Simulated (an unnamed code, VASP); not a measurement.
**ZrN in two plane-wave programs**

Wanted: the spread between two codes on one cell, functional and k mesh. The cell is taken from a series of runs on this material, whose earlier steps may have relaxed, scaled, displaced or heated it; both programs get it as it stands.

Calculated with the unnamed code; plane waves, with VASP 6.6.1 beside it; LDA.

## (1) Starting point

Symmetry: Fm-3m, No. 225, cubic system. Conventional cell: a = 4.525 Å, b = 4.525 Å, c = 4.525 Å, α = 90.00°, β = 90.00°, γ = 90.00°. Zr has 6 N at 2.26 Å nearest. Nearest to N lie 6 Zr at 2.26 Å. Farther neighbours and most contacts between anions are not listed.

## (2) VASP: relaxation of cell and atoms, LDA

The relaxed volume is the usual yardstick between codes: in a stiff, nearly cubic crystal its relative difference is about their pressure difference at one cell divided by the bulk modulus.

Lines of VASP's logs that name or quote its potential files are left out.

INCAR

```
SYSTEM = ZrN
PREC = Accurate
ENCUT = 600
EDIFF = 1E-07
NELM = 120
ISMEAR = 1
SIGMA = 0.2
LREAL = .FALSE.
ALGO = Normal
GGA = CA
NBANDS = 14
LASPH = .TRUE.
LORBIT = 11
LWAVE = .FALSE.
LCHARG = .FALSE.
ISIF = 3
IBRION = 2
NSW = 80
EDIFFG = -0.005
GGA_COMPAT = .FALSE.
NELMIN = 4
KPAR = 2
```

POSCAR

```
ZrN
1.0
    0.0000000000      2.2623040000      2.2623040000
    2.2623040000      0.0000000000      2.2623040000
    2.2623040000      2.2623040000      0.0000000000
Zr N
1 1
Direct
    0.5000000000      0.5000000000      0.5000000000
    0.0000000000      0.0000000000      0.0000000000
```

KPOINTS

```
Automatic mesh
0
Gamma
20 20 20
0 0 0
```

The projector-augmented-wave data sets are Zr_sv and N (LDA family, release 64).

Command:

```console
mpirun -np 2 vasp_std
```

Numbers of over 12 decimals in the logs are rounded to 6 here.

What it wrote:

```text
[banner, memory and clock lines left out]
running    2 mpi-ranks, on    1 nodes
 distrk:  each k-point on    1 cores,    2 groups
 distr:  one band on    1 cores,    1 groups

 POSCAR found type information on POSCAR ZrN
 POSCAR found :  2 types and       2 ions
 LDA part: xc-table for (Slater(with rela. corr.)+CA(PZ))
 , standard interpolation
 POSCAR, INCAR and KPOINTS ok, starting setup
 FFT: planning ... GRIDC
 FFT: planning ... GRID_SOFT
 FFT: planning ... GRID
 WAVECAR not read
 entering main loop
       N       E                     dE             d eps       ncg     rms          rms(c)
DAV:   1     0.122753315032E+03    0.12275E+03   -0.98577E+03  7168   0.134E+03
DAV:   2    -0.188124055259E+02   -0.14157E+03   -0.13321E+03  9114   0.344E+02
DAV:   3    -0.257373622876E+02   -0.69250E+01   -0.68796E+01 11618   0.683E+01
DAV:   4    -0.258464347957E+02   -0.10907E+00   -0.10902E+00  8540   0.617E+00
DAV:   5    -0.258480395513E+02   -0.16048E-02   -0.16047E-02  9476   0.586E-01    0.238E+01
DAV:   6    -0.225938546585E+02    0.32542E+01   -0.91307E+00  7530   0.290E+01    0.917E+00
DAV:   7    -0.224567125304E+02    0.13714E+00   -0.68837E-01  8480   0.722E+00    0.764E+00
DAV:   8    -0.224348069310E+02    0.21906E-01   -0.27325E-01  8380   0.460E+00    0.383E+00
DAV:   9    -0.224195285878E+02    0.15278E-01   -0.64734E-02  8056   0.224E+00    0.112E+00
DAV:  10    -0.224190056804E+02    0.52291E-03   -0.17857E-03  9370   0.460E-01    0.396E-01
DAV:  11    -0.224189029434E+02    0.10274E-03   -0.52094E-04  7930   0.214E-01    0.795E-02
DAV:  12    -0.224188952867E+02    0.76567E-05   -0.18901E-05  8854   0.422E-02    0.432E-03
DAV:  13    -0.224188952138E+02    0.72886E-07   -0.46587E-07  8526   0.685E-03
   1 F= -.22418895E+02 E0= -.22418790E+02  d E =-.224189E+02
 curvature:   0.00 expect dE= 0.000E+00 dE for cont linesearch  0.000E+00
 trial: gam= 0.00000 g(F)=  0.492E-59 g(S)=  0.730E-03 ort = 0.000E+00 (trialstep = 0.100E+01)
 search vector abs. value=  0.730E-03
 bond charge predicted
       N       E                     dE             d eps       ncg     rms          rms(c)
DAV:   1    -0.224240010167E+02   -0.51057E-02   -0.18225E-01  7450   0.458E+00    0.100E+00
DAV:   2    -0.224192987923E+02    0.47022E-02   -0.10867E-02  8554   0.115E+00    0.300E-01
DAV:   3    -0.224183778445E+02    0.92095E-03   -0.55664E-03 10536   0.622E-01    0.137E-01
DAV:   4    -0.224184643309E+02   -0.86486E-04   -0.85258E-05  8998   0.101E-01    0.711E-02
DAV:   5    -0.224185449667E+02   -0.80636E-04   -0.78164E-05 11586   0.484E-02    0.282E-02
DAV:   6    -0.224185626579E+02   -0.17691E-04   -0.23817E-05 11670   0.303E-02    0.507E-03
DAV:   7    -0.224185626874E+02   -0.29460E-07   -0.19478E-07  6784   0.496E-03
   2 F= -.22418563E+02 E0= -.22418459E+02  d E =0.332526E-03
 trial-energy change:    0.000333  1 .order    0.000337   -0.000730    0.001404
 step:   0.3449(harm=  0.3421)  dis= 0.00000  next Energy=   -22.419021 (dE=-0.126E-03)
 bond charge predicted
       N       E                     dE             d eps       ncg     rms          rms(c)
DAV:   1    -0.224213703207E+02   -0.28077E-02   -0.78286E-02  7480   0.299E+00    0.662E-01
DAV:   2    -0.224193340069E+02    0.20363E-02   -0.45732E-03  8512   0.750E-01    0.196E-01
DAV:   3    -0.224189439871E+02    0.39002E-03   -0.23834E-03 10428   0.407E-01    0.900E-02
DAV:   4    -0.224189816824E+02   -0.37695E-04   -0.37386E-05  9016   0.657E-02    0.470E-02
DAV:   5    -0.224190162600E+02   -0.34578E-04   -0.34413E-05 11638   0.320E-02    0.185E-02
DAV:   6    -0.224190237740E+02   -0.75140E-05   -0.10320E-05 11712   0.199E-02    0.329E-03
DAV:   7    -0.224190237758E+02   -0.18317E-08   -0.81373E-08  4912   0.329E-03
   3 F= -.22419024E+02 E0= -.22418919E+02  d E =-.128562E-03
 curvature:  -0.17 expect dE=-0.334E-08 dE for cont linesearch -0.334E-08
 trial: gam= 0.00000 g(F)=  0.180E-59 g(S)=  0.195E-07 ort =-0.377E-05 (trialstep = 0.869E+00)
 search vector abs. value=  0.196E-07
 reached required accuracy - stopping structural energy minimisation
```

Parts of OUTCAR (step 2):

```text
ion  position               nearest neighbor table
   1  0.500  0.500  0.500-   2 2.26   2 2.26   2 2.26   2 2.26   2 2.26   2 2.26
   2  0.000  0.000  0.000-   1 2.26   1 2.26   1 2.26   1 2.26   1 2.26   1 2.26

  LATTYP: Found a face centered cubic cell.
 ALAT       =     4.5246080000

 Subroutine GETGRP returns: Found 48 space group operations
 (whereof 48 operations were pure point group operations)

The static configuration has the point symmetry O_h .

 Found    256 irreducible k-points:

   k-points           NKPTS =    256   k-points in BZ     NKDIM =    256   number of bands    NBANDS=     14

   dimension x,y,z NGX =    28 NGY =   28 NGZ =   28
   dimension x,y,z NGXF=    56 NGYF=   56 NGZF=   56

   ENCUT  =  600.0 eV  44.10 Ry    6.64 a.u.   6.39  6.39  6.39*2*pi/ulx,y,z

   NELECT =      17.0000    total number of electrons

 k-points in reciprocal lattice and weights: Automatic mesh
   0.00000000  0.00000000  0.00000000       0.000
   0.05000000  0.00000000  0.00000000       0.001
   0.10000000  0.00000000  0.00000000       0.001
   0.15000000  0.00000000  0.00000000       0.001
   0.20000000  0.00000000  0.00000000       0.001
   0.25000000  0.00000000  0.00000000       0.001
   0.30000000  0.00000000  0.00000000       0.001
   0.35000000  0.00000000  0.00000000       0.001
   0.40000000  0.00000000  0.00000000       0.001
[...]
-0.30000000  0.50000000  0.20000000       0.002
  -0.25000000  0.50000000  0.25000000       0.001

 average (electrostatic) potential at core
       1 -71.5308       2 -56.9327

 E-fermi :  12.2445

 k-point     1 :       0.0000    0.0000    0.0000
  band No.  band energies     occupation
    ...
      7       9.5422      2.00000
      8       9.5422      2.00000
      9      11.7740      2.00436
     10      11.7740      2.00436
     11      11.7740      2.00436
     12      13.8634     -0.00000
     13      13.8634     -0.00000
     14      15.5676     -0.00000

 k-point     2 :       0.0500    0.0000    0.0000
  band No.  band energies     occupation
    ...
      7       9.3758      2.00000
      8       9.3758      2.00000
      9      11.8584      2.01988
     10      11.8584      2.01988
     11      11.8657      2.02216
     12      14.0681     -0.00000
     13      14.0681     -0.00000
     14      15.7161     -0.00000

 k-point     3 :       0.1000    0.0000    0.0000
  band No.  band energies     occupation
    ...
      7       8.9695      2.00000
      8       8.9695      2.00000
      9      12.0593      2.03136
     10      12.0815      1.98774
     11      12.0815      1.98774
     12      14.6150     -0.00000
     13      14.6150     -0.00000
     14      16.1232     -0.00000

  Total       -0.0005192     -0.0005192     -0.0005192      0.0000000     -0.0000000      0.0000000
  in kB       -0.0358352     -0.0358352     -0.0358352      0.0000000     -0.0000000      0.0000000
  external PRESSURE =      -0.0358352 kB  Pullay stress =       0.0000000 kB

  energy-cutoff  :      600.00
  volume of cell :       23.22
      direct lattice vectors                 reciprocal lattice vectors
     0.000000000  2.264194414  2.264194414    -0.220829094  0.220829094  0.220829094
     2.264194414  0.000000000  2.264194414     0.220829094 -0.220829094  0.220829094
     2.264194414  2.264194414  0.000000000     0.220829094  0.220829094 -0.220829094

 POSITION                                       TOTAL-FORCE (eV/Angst)
 -----------------------------------------------------------------------------------
      2.26419      2.26419      2.26419        -0.000000      0.000000     -0.000000
      0.00000      0.00000      0.00000         0.000000     -0.000000      0.000000
 -----------------------------------------------------------------------------------
    total drift:                                0.000000      0.000000      0.000000

  FREE ENERGIE OF THE ION-ELECTRON SYSTEM (eV)
  ---------------------------------------------------
  free  energy   TOTEN  =       -22.4190237758 eV

  energy  without entropy=      -22.4187103646  energy(sigma->0) =      -22.41891931

 reached required accuracy - stopping structural energy minimisation

 total charge
# of ion       s       p       d       tot
------------------------------------------
    1        2.170   6.043   1.740   9.954
    2        1.229   2.469   0.000   3.697
--------------------------------------------------
tot          3.399   8.512   1.740  13.651

[... 3 further parts left out ...]
```

CONTCAR:

```
ZrN
   1.00000000000000
     0.0000000000000000    2.2641944138341592    2.2641944138341592
     2.2641944138341592    0.0000000000000000    2.2641944138341592
     2.2641944138341592    2.2641944138341592    0.0000000000000000
  Zr              N
     1     1
Direct
     0.5000000000000000    0.5000000000000000    0.5000000000000000
     0.0000000000000000    0.0000000000000000    0.0000000000000000
```

This run has no spin polarisation. Its electron count is odd, so without a moment it is a metal by construction. The run keeps the 48 symmetry operations of its start, so it cannot find a distortion of lower symmetry.

## (3) the unnamed code: relaxation of cell and atoms, LDA

The unnamed code runs on its default PAW (the set named soft_2) files.

The same cell, functional (in two slightly different forms), mesh and smearing now go to the unnamed code, which takes its cutoff from its data sets.

input.yaml

```yaml
crystal:
  lattice:
    - [0.0, 2.2623039339, 2.2623039339]
    - [2.2623039339, 0.0, 2.2623039339]
    - [2.2623039339, 2.2623039339, 0.0]
  atoms:
    - { symbol: Zr, position: [0.5, 0.5, 0.5] }
    - { symbol: "N", position: [0.0, 0.0, 0.0] }
kpoints:
  mp_grid: { grid: [20, 20, 20] }
hamiltonian:
  xc: lda
scf:
  occupations: { method: methfessel_paxton, width: 0.2 }
output:
  forces: true
  stress: true
  eigenvalues: true
relax:
  adjacent_minimum: "off"
  f_tol: 0.001
  max_steps: 60
  cell: { stress_tol: 0.01 }
```

Command:

```console
dft run input.yaml --threads 4 --pin off --max-ram 7168MiB --backend cpu --events-out ev --progress --plain --runs-dir out
```

What it wrote:

```text
Engine: dft, x86_64-unknown-linux-gnu
Pseudopotentials: kind: paw
Pseudopotential: Zr, paw, valence charge 12, recommended cutoff 420 eV (normal), Zr.paw
Pseudopotential: N, paw, valence charge 5, recommended cutoff 420 eV (normal), N.paw
Functional definition: SPW92
  exchange = slater_x
  correlation = pw_c
Crystal: 2 atoms, lattice volume = 23.157 Å³
Basis set: ecut = 420 eV, 459 PW (Γ)
Bands: 13, of which v1, the nominal top of the filled ones, is band 9 counted from 1 (8 counted from 0)
Symmetry: 48 space group operations
Space group: Fm-3m (ITA 225), of the structure as read, at distance tolerance 2.9e-5 Å
k-points: 256 of 8000
Non-local potential: Zr, projectors of the file, l = 0: 3, l = 1: 2, l = 2: 2, l = 3: 2
Non-local potential: N, projectors of the file, l = 0: 2, l = 1: 2, l = 2: 1
PAW form: soft (Blöchl's): semilocal exchange-correlation on the pseudo side does not see the compensation charge
PAW frozen core: Zr, regenerated for the run's functional, and the local potential with it (the file was generated under x = pbe(κ = 0.804, μ = 0.219515), c = pbe(β = 0.066725))
PAW frozen core: N, regenerated for the run's functional, and the local potential with it (the file was generated under x = pbe(κ = 0.804, μ = 0.219515), c = pbe(β = 0.066725))
PAW one-centre angular grid: Zr, 590 points (default); XC on 64 Gauss nodes
PAW one-centre angular grid: N, 110 points (default); XC on 64 Gauss nodes
Initial density: superposition of atomic densities (neutral atoms: chi_scale 0, normalization atom), corrected by the library's trained network
Initial wavefunctions: pseudopotential atomic-orbital guess
Functional: x = slater, c = lda
SCF iter   1: F=—  HF=-4455.345827 eV  |F-HF|=—  |Δ(HF+E_count)|=         —  Δρ=8.87e-3  dr2=1.74e-2  ethr=1.77e-3  ⟨swp⟩=5.0  Hψ=16011  notcnv=0
preconditioner: auto → none  [metal: Δε(μ)=0.011 eV  Ē_g=19.030 eV  σ=0.200 eV  W_gap=0.05  n_scr=8 (ndim 8)  ℏωp=29.9 eV  f_vac=0.000  D(μ)=0.67/eV (n_scr^D=0)  sad-step TF]
SCF iter   2: F=—  HF=-4455.343489 eV  |F-HF|=—  |Δ(HF+E_count)|=   2.34e-3  S|Δr|=    0.00e0  Δρ=5.54e-3  dr2=7.62e-3  ethr=1.02e-4  ⟨swp⟩=1.0  Hψ=5376  notcnv=0
SCF iter   3: F=—  HF=-4455.341863 eV  |F-HF|=—  |Δ(HF+E_count)|=   1.63e-3  S|Δr|=    0.00e0  Δρ=7.91e-4  dr2=6.75e-5  ethr=4.48e-5  ⟨swp⟩=2.1  Hψ=4000  notcnv=0
SCF iter   4: F=—  HF=-4455.341834 eV  |F-HF|=—  |Δ(HF+E_count)|=   2.94e-5  S|Δr|=    0.00e0  Δρ=1.29e-4  dr2=2.88e-6  ethr=3.97e-7  ⟨swp⟩=2.0  Hψ=5366  notcnv=0
SCF iter   5: F=—  HF=-4455.341833 eV  |F-HF|=—  |Δ(HF+E_count)|=   1.05e-6  S|Δr|=    0.00e0  Δρ=3.52e-5  dr2=2.89e-7  ethr=1.69e-8  ⟨swp⟩=2.6  Hψ=5169  notcnv=0
SCF iter   6: F=-4455.341832 eV  HF=-4455.341832 eV  |F-HF|=7.49e-9  |Δ(HF+E_count)|=   1.26e-7  S|Δr|=    0.00e0  Δρ=7.53e-6  dr2=9.43e-9  ethr=5.88e-10  ⟨swp⟩=5.5  Hψ=14628  notcnv=0
SCF 1 converged in 6 iterations: F = -4455.341832 eV  dr2 = 9.43e-9
  greatest PAW one-centre occupation: 0.997 electrons in one spin orbital (limit 2), on the Zr atom at site 0 (counted from 0), in its partial waves of l = 0
relax step   1: F+E_penalty+E_count = -4455.34183249 eV  Δ(F+E_penalty+E_count) = +0.000e0 eV  max|allowed force component| = 1.413e-29 eV/Å  Δτ_max = 0.0000 Å  P = -0.029 GPa  Ω = 23.157 Å³  (6 SCF iters, dr2 threshold 1.00e-7 eV, accepted)
[...]
relax step   2: F+E_penalty+E_count = -4455.34184432 eV  Δ(F+E_penalty+E_count) = -1.183e-5 eV  max|allowed force component| = 1.413e-29 eV/Å  Δτ_max = 0.0000 Å  P = +0.017 GPa  Ω = 23.153 Å³  energy of the carried Pulay correction = +1.170e-5 eV  (3 SCF iters, dr2 threshold 2.11e-9 eV, accepted)
[...]
relax step   3: F+E_penalty+E_count = -4455.34184001 eV  Δ(F+E_penalty+E_count) = +4.308e-6 eV  max|allowed force component| = 5.443e-29 eV/Å  Δτ_max = 0.0000 Å  P = +0.000 GPa  Ω = 23.155 Å³  energy of the carried Pulay correction = +7.311e-6 eV  (3 SCF iters, dr2 threshold 7.59e-10 eV, accepted)
[...]
relax step   4: F+E_penalty+E_count = -4455.34184001 eV  Δ(F+E_penalty+E_count) = -1.000e-11 eV  max|allowed force component| = 7.415e-29 eV/Å  Δτ_max = 0.0000 Å  P = -0.000 GPa  Ω = 23.155 Å³  stress off target by 3.32e-4 GPa  SCF on the basis re-selected at this cell (its energy is not comparable with the rows above)  (4 SCF iters)
basis re-selected at this cell: Δ(F+E_penalty+E_count) = -1.000e-11 eV, ΔP = -0.000 GPa vs the last step (what re-selecting the basis moved, of the pressure what is left beyond the Pulay correction that the steps carried, after the strain that the cell walked since its last selection, with what the two solves' SCF thresholds leave and, on support functions, any second-order correction that the steps lacked; it is no  [...]
SCF converged after 4 iterations
Stability not checked: this state was not tested for a lower state beside it, because cold or Methfessel-Paxton smearing, or corrected tetrahedra, fill the levels in a way that the test cannot read (fill_not_monotonic; see scf.lower_state_search)
Free energy (F): -4455.341840 eV
Harris-Foulkes:  -4455.341840 eV  (|F-HF|=9.09e-13)
Internal energy: -4455.341514 eV  (E = F + TS)
E sigma→0 (E₀):  -4455.341758 eV
Entropy (-TS):   -0.000326 eV (-0.163 meV/atom)
Fermi energy:    18.132324 eV
--- Per-component energies (eV) ---
  E_band       = -17.239139
  E_kinetic    = 470.044471
  E_local      = -604.880634  (includes V_loc(G=0)·N_el)
  E_nonlocal   = 128.777520
  E_hartree    = 181.204633
  E_xc         = -223.195084
  E_vxc        = -270.860672  (∫ρ·V_xc dr)
  E_paw        = -2966.635252  (= ΣΔE_a)
  E_vpaw       = -102.729199  (= ΣTr[D̂ρ^β])
  E_aug_tail   = 0.000113  (compensation charges beyond the density's cutoff)
  E_ewald      = -1441.107726
  E_core_change = 0.450445  (= ΣΔE_core)
  E_smearing   = -0.000326  (= −TS)
  E_closure    = 0.000000  (closes the sum)
  Σ components = -4455.341840   (vs F -4455.341840, Δ=0.00e0)
--- Forces (eV/Å), atoms counted from 1 ---
  atom   1  Zr     0.00000000    -0.00000000     0.00000000
  atom   2  N     -0.00000000     0.00000000    -0.00000000
  max |Σ_I F_I| component: 1.38e-28 eV/Å
--- Stress (GPa, compression-positive) ---
       -0.000332       0.000000      -0.000000
        0.000000      -0.000332       0.000000
       -0.000000       0.000000      -0.000332
  P = ⅓ Tr σ = -0.0003 GPa (-0.003 kbar)
--- Band table (eV; the first three rows and the last of 256) ---
  k-point 0: bands = [... 5 lower, 15.4195, 15.4195, 15.4195, 17.6636, 17.6636, 17.6636, 19.7607, 19.7607]
  k-point 1: bands = [... 5 lower, 15.1853, 15.2532, 15.2532, 17.7480, 17.7480, 17.7550, 19.9656, 19.9656]
  k-point 2: bands = [... 5 lower, 14.6108, 14.8466, 14.8466, 17.9481, 17.9715, 17.9715, 20.5130, 20.5130]
  k-point 255: bands = [... 5 lower, 12.5210, 13.3481, 13.3481, 19.1732, 19.1732, 22.9512, 23.1521, 24.3689]
--- Relaxed structure (3 steps of the walk, 3 accepted, 1 SCFs on fresh bases) ---
  F+E_penalty+E_count = -4455.34184001 eV   max|allowed force component| = 7.415e-29 eV/Å   (the final SCF, on the basis selected at the relaxed cell)
  cell:  # Å, volume = 23.1547 Å³
    - [0, 2.262228, 2.262228]
    - [2.262228, 0, 2.262228]
    - [2.262228, 2.262228, 0.0]
  atoms:
    - { symbol: Zr, position: [0.500000, 0.500000, 0.500000] }
    - { symbol: N, position: [0, 0, 0] }
```

Wall time 9.1 s (4 threads of Intel Xeon at 2.70GHz, shared host); peak memory 0.43 GiB.

## (4) Comparison

Known differences besides the potentials themselves: the two LDA forms differ slightly; the cutoff is 420 eV in the unnamed code and 600 eV in VASP; VASP's log shows a relativistic correction to its local exchange, the unnamed code's none; the unnamed code adds a Pulay correction to the stress that steers its cell, VASP none. Total energies have different zeros and are not compared.

Compared:

```
                                         quantity  unnamed  VASP  difference
                                      volume (Å³)   23.15  23.22     -0.26 %
edge a after relaxation, in the typed setting (Å)   3.199  3.202     -0.09 %
```

(Continued in part 2 of 2.)

[Lines on the potential files, build, host, timing and source positions are cut from VASP's logs without a mark.]

[Logs are printed without paths, hosts, clocks, repeated set-up lines and the standing remarks that a program may print on its own settings, such as how far it seeks lower states.]

[Hosts, paths, dates, database ids (printed as entryN), source tags and the programs' standing remarks are cut or masked in the printed files.]

[VASP runs that did not converge can be left out without a line of their own.]
